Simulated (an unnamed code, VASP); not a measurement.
# Cross-check of AlAs between VASP and the unnamed code

Wanted: the spread between two codes on one cell, functional and k mesh. The cell is a member of a volume series, scaled by 0.985 from a relaxed one, so a pressure remains.

Main program and level: unnamed code; plane waves, with VASP 6.6.1 beside it; single point at HSE06.

### Step 1. Starting point

It takes space group F-43m (No. 216, cubic). The conventional cell has a = 5.654 Å, b = 5.654 Å, c = 5.654 Å, α = 90.00°, β = 90.00°, γ = 90.00°. As has 4 Al at 2.45 Å nearest. Al has 4 As at 2.45 Å nearest. Farther neighbours are not listed.

Coordinates:

```
As Al
1.0
     0.00000    2.82724    2.82724
     2.82724    0.00000    2.82724
     2.82724    2.82724    0.00000
As Al
1 1
Direct
  0.75000 0.75000 0.75000
  0.00000 0.00000 0.00000
```

### Step 2. VASP: single point, HSE06

A single point gives forces, pressure and levels at one fixed geometry, so differences don't come from the geometry; what else differs is listed under the comparison.

Lines of VASP's logs that name or quote its potential files are left out.

The input asks for a relaxation, which ended at its first step since no free force or stress exceeded the threshold; so it serves as a single point.

Input file INCAR:

```
SYSTEM = AlAs
PREC = Accurate
ENCUT = 450
EDIFF = 1E-06
NELM = 100
ISMEAR = 0
SIGMA = 0.03
LREAL = .FALSE.
ALGO = Normal
LHFCALC = .TRUE.
AEXX = 0.25
GGA = PE
HFSCREEN = 0.2
LASPH = .TRUE.
NBANDS = 10
PRECFOCK = Fast
LORBIT = 11
LWAVE = .FALSE.
LCHARG = .FALSE.
KPAR = 8
IBRION = 2
NSW = 30
ISIF = 4
EDIFFG = -0.01
```

Input file POSCAR:

```
AlAs
1.0
    0.0000000000      2.8272364175      2.8272364175
    2.8272364175      0.0000000000      2.8272364175
    2.8272364175      2.8272364175      0.0000000000
As Al
1 1
Direct
    0.7500000000      0.7500000000      0.7500000000
    0.0000000000      0.0000000000      0.0000000000
```

Input file KPOINTS:

```
Automatic mesh
0
Gamma
4 4 4
0 0 0
```

The projector-augmented-wave data sets are As and Al (PBE family, release 64).

On the command line:

```
> mpirun -np 8 vasp_std
```

Numbers of over 12 decimals in the logs are rounded to 6 here.

Output:

```text
[banner, memory and clock lines left out]
running    8 mpi-ranks, on    1 nodes
 distrk:  each k-point on    1 cores,    8 groups
 distr:  one band on    1 cores,    1 groups

 POSCAR found type information on POSCAR AsAl
 POSCAR found :  2 types and       2 ions
|                                                                             |
|           W    W    AA    RRRRR   N    N  II  N    N   GGGG   !!!           |
|           W    W   A  A   R    R  NN   N  II  NN   N  G    G  !!!           |
|           W    W  A    A  R    R  N N  N  II  N N  N  G       !!!           |
|           W WW W  AAAAAA  RRRRR   N  N N  II  N  N N  G  GGG   !            |
|           WW  WW  A    A  R   R   N   NN  II  N   NN  G    G                |
|           W    W  A    A  R    R  N    N  II  N    N   GGGG   !!!           |
|                                                                             |
|     For optimal performance we recommend to set                             |
|       NCORE = 2 up to number-of-cores-per-socket                            |
|     NCORE specifies how many cores store one orbital (NPAR=cpu/NCORE).      |
|     This setting can greatly improve the performance of VASP for DFT.       |
|     The default, NCORE=1 might be grossly inefficient on modern             |
|     multi-core architectures or massively parallel machines. Do your        |
|     Unfortunately you need to use the default for GW and RPA                |
|     calculations (for HF NCORE is supported but not extensively tested      |
|     yet).                                                                   |
|                                                                             |

 LDA part: xc-table for (Slater+PW92), standard interpolation
 found WAVECAR, reading the header
 POSCAR, INCAR and KPOINTS ok, starting setup
 FFT: planning ... GRIDC
 FFT: planning ... GRID_SOFT
 FFT: planning ... GRID
 reading WAVECAR
 the WAVECAR file was read successfully
 initial charge from wavefunction
 entering main loop
       N       E                     dE             d eps       ncg     rms          rms(c)
DAV:   1    -0.108964802542E+02   -0.10896E+02   -0.76317E-01   204   0.498E+00    0.892E+00
DAV:   2    -0.109011311606E+02   -0.46509E-02   -0.10183E-02   170   0.644E-01    0.575E+00
DAV:   3    -0.109002345358E+02    0.89662E-03   -0.31433E-04   178   0.129E-01    0.348E+00
DAV:   4    -0.108998806058E+02    0.35393E-03   -0.81878E-05   174   0.574E-02    0.204E+00
DAV:   5    -0.108997640972E+02    0.11651E-03   -0.33377E-05   180   0.364E-02    0.118E+00
DAV:   6    -0.108997268324E+02    0.37265E-04   -0.11946E-05   178   0.223E-02    0.679E-01
DAV:   7    -0.108997160393E+02    0.10793E-04   -0.45933E-06   186   0.139E-02    0.388E-01
DAV:   8    -0.108997136324E+02    0.24069E-05   -0.17509E-06   164   0.863E-03    0.222E-01
DAV:   9    -0.108997131531E+02    0.47929E-06   -0.67539E-07   128   0.555E-03
   1 F= -.10899713E+02 E0= -.10899713E+02  d E =-.108997E+02
 curvature:   0.00 expect dE= 0.000E+00 dE for cont linesearch  0.000E+00
 trial: gam= 0.00000 g(F)=  0.298E-45 g(S)=  0.242E-33 ort = 0.000E+00 (trialstep = 0.100E+01)
 search vector abs. value=  0.100E-09
 reached required accuracy - stopping structural energy minimisation
```

OUTCAR, selected parts (step 2):

```text
ion  position               nearest neighbor table
   1  0.750  0.750  0.750-   2 2.45   2 2.45   2 2.45   2 2.45
   2  0.000  0.000  0.000-   1 2.45   1 2.45   1 2.45   1 2.45

  LATTYP: Found a face centered cubic cell.
 ALAT       =     5.6544728350

 Subroutine GETGRP returns: Found 24 space group operations
 (whereof 24 operations were pure point group operations)

The static configuration has the point symmetry T_d .

 Found      8 irreducible k-points:

   k-points           NKPTS =      8   k-points in BZ     NKDIM =     64   number of bands    NBANDS=     10

   dimension x,y,z NGX =    28 NGY =   28 NGZ =   28
   dimension x,y,z NGXF=    56 NGYF=   56 NGZF=   56

   ENCUT  =  450.0 eV  33.07 Ry    5.75 a.u.   6.92  6.92  6.92*2*pi/ulx,y,z

   NELECT =       8.0000    total number of electrons

 k-points in reciprocal lattice and weights: Automatic mesh
   0.00000000  0.00000000  0.00000000       0.016
   0.25000000  0.00000000  0.00000000       0.125
   0.50000000  0.00000000  0.00000000       0.062
   0.25000000  0.25000000  0.00000000       0.094
   0.50000000  0.25000000  0.00000000       0.375
  -0.25000000  0.25000000  0.00000000       0.188
   0.50000000  0.50000000  0.00000000       0.047
  -0.25000000  0.50000000  0.25000000       0.094

  exchange ACFDT corr.  =         0.00000000  see jH, gK, PRB 81, 115126

 average (electrostatic) potential at core
       1 -45.7329       2 -72.2652

 E-fermi :   3.6541

 k-point     1 :       0.0000    0.0000    0.0000
  band No.  band energies     occupation
      1      -9.6284      2.00000
      2       3.4587      2.00000
      3       3.4587      2.00000
      4       3.4587      2.00000
      5       6.4742      0.00000
      6       8.6360      0.00000
      7       8.6360      0.00000
      8       8.6360      0.00000
      9      13.3982      0.00000
    ...

 k-point     2 :       0.2500    0.0000    0.0000
  band No.  band energies     occupation
      1      -8.9772      2.00000
      2      -0.1886      2.00000
      3       2.9405      2.00000
      4       2.9405      2.00000
      5       6.9483      0.00000
      6       9.3012      0.00000
      7       9.3012      0.00000
      8      10.9716      0.00000
      9      12.8168      0.00000
    ...

 k-point     3 :       0.5000    0.0000    0.0000
  band No.  band energies     occupation
      1      -8.0144      2.00000
      2      -2.6754      2.00000
      3       2.5542      2.00000
      4       2.5542      2.00000
      5       6.4334      0.00000
      6       9.0309      0.00000
      7       9.0309      0.00000
      8      12.1994      0.00000
      9      15.8958      0.00000
    ...

  Total        0.3368067      0.3368067      0.3368067      0.0000000      0.0000000     -0.0000000
  in kB       11.9391913     11.9391913     11.9391913      0.0000000      0.0000000     -0.0000000
  external PRESSURE =      11.9391913 kB  Pullay stress =       0.0000000 kB

  energy-cutoff  :      450.00
  volume of cell :       45.20
      direct lattice vectors                 reciprocal lattice vectors
     0.000000000  2.827236417  2.827236417    -0.176851146  0.176851146  0.176851146
     2.827236417  0.000000000  2.827236417     0.176851146 -0.176851146  0.176851146
     2.827236417  2.827236417  0.000000000     0.176851146  0.176851146 -0.176851146

 POSITION                                       TOTAL-FORCE (eV/Angst)
 -----------------------------------------------------------------------------------
      4.24085      4.24085      4.24085        -0.000000     -0.000000     -0.000000
      0.00000      0.00000      0.00000         0.000000      0.000000      0.000000
 -----------------------------------------------------------------------------------
    total drift:                                0.000001      0.000000      0.000000

  FREE ENERGIE OF THE ION-ELECTRON SYSTEM (eV)
  ---------------------------------------------------
  free  energy   TOTEN  =       -10.8997131531 eV

  energy  without entropy=      -10.8997131531  energy(sigma->0) =      -10.89971315

 reached required accuracy - stopping structural energy minimisation

 total charge
# of ion       s       p       d       tot
------------------------------------------
    1        1.198   1.749   0.025   2.972
    2        0.451   0.388   0.000   0.839
--------------------------------------------------
tot          1.650   2.137   0.025   3.811

[... 3 further parts left out ...]
```

CONTCAR:

```
AlAs
   1.00000000000000
     0.0000000000000000    2.8272364175000000    2.8272364175000000
     2.8272364175000000    0.0000000000000000    2.8272364175000000
     2.8272364175000000    2.8272364175000000    0.0000000000000000
  As              Al
     1     1
Direct
     0.7500000000000000    0.7500000000000000    0.7500000000000000
     0.0000000000000000    0.0000000000000000    0.0000000000000000
```

(Continued in part 2 of 2.)

[Lines on the potential files, build, host, timing and source positions are cut from VASP's logs without a mark.]

[Logs are printed without paths, hosts, clocks, repeated set-up lines and the standing remarks that a program may print on its own settings, such as how far it seeks lower states.]

[Hosts, paths, dates, database ids (printed as entryN), source tags and the programs' standing remarks are cut or masked in the printed files.]
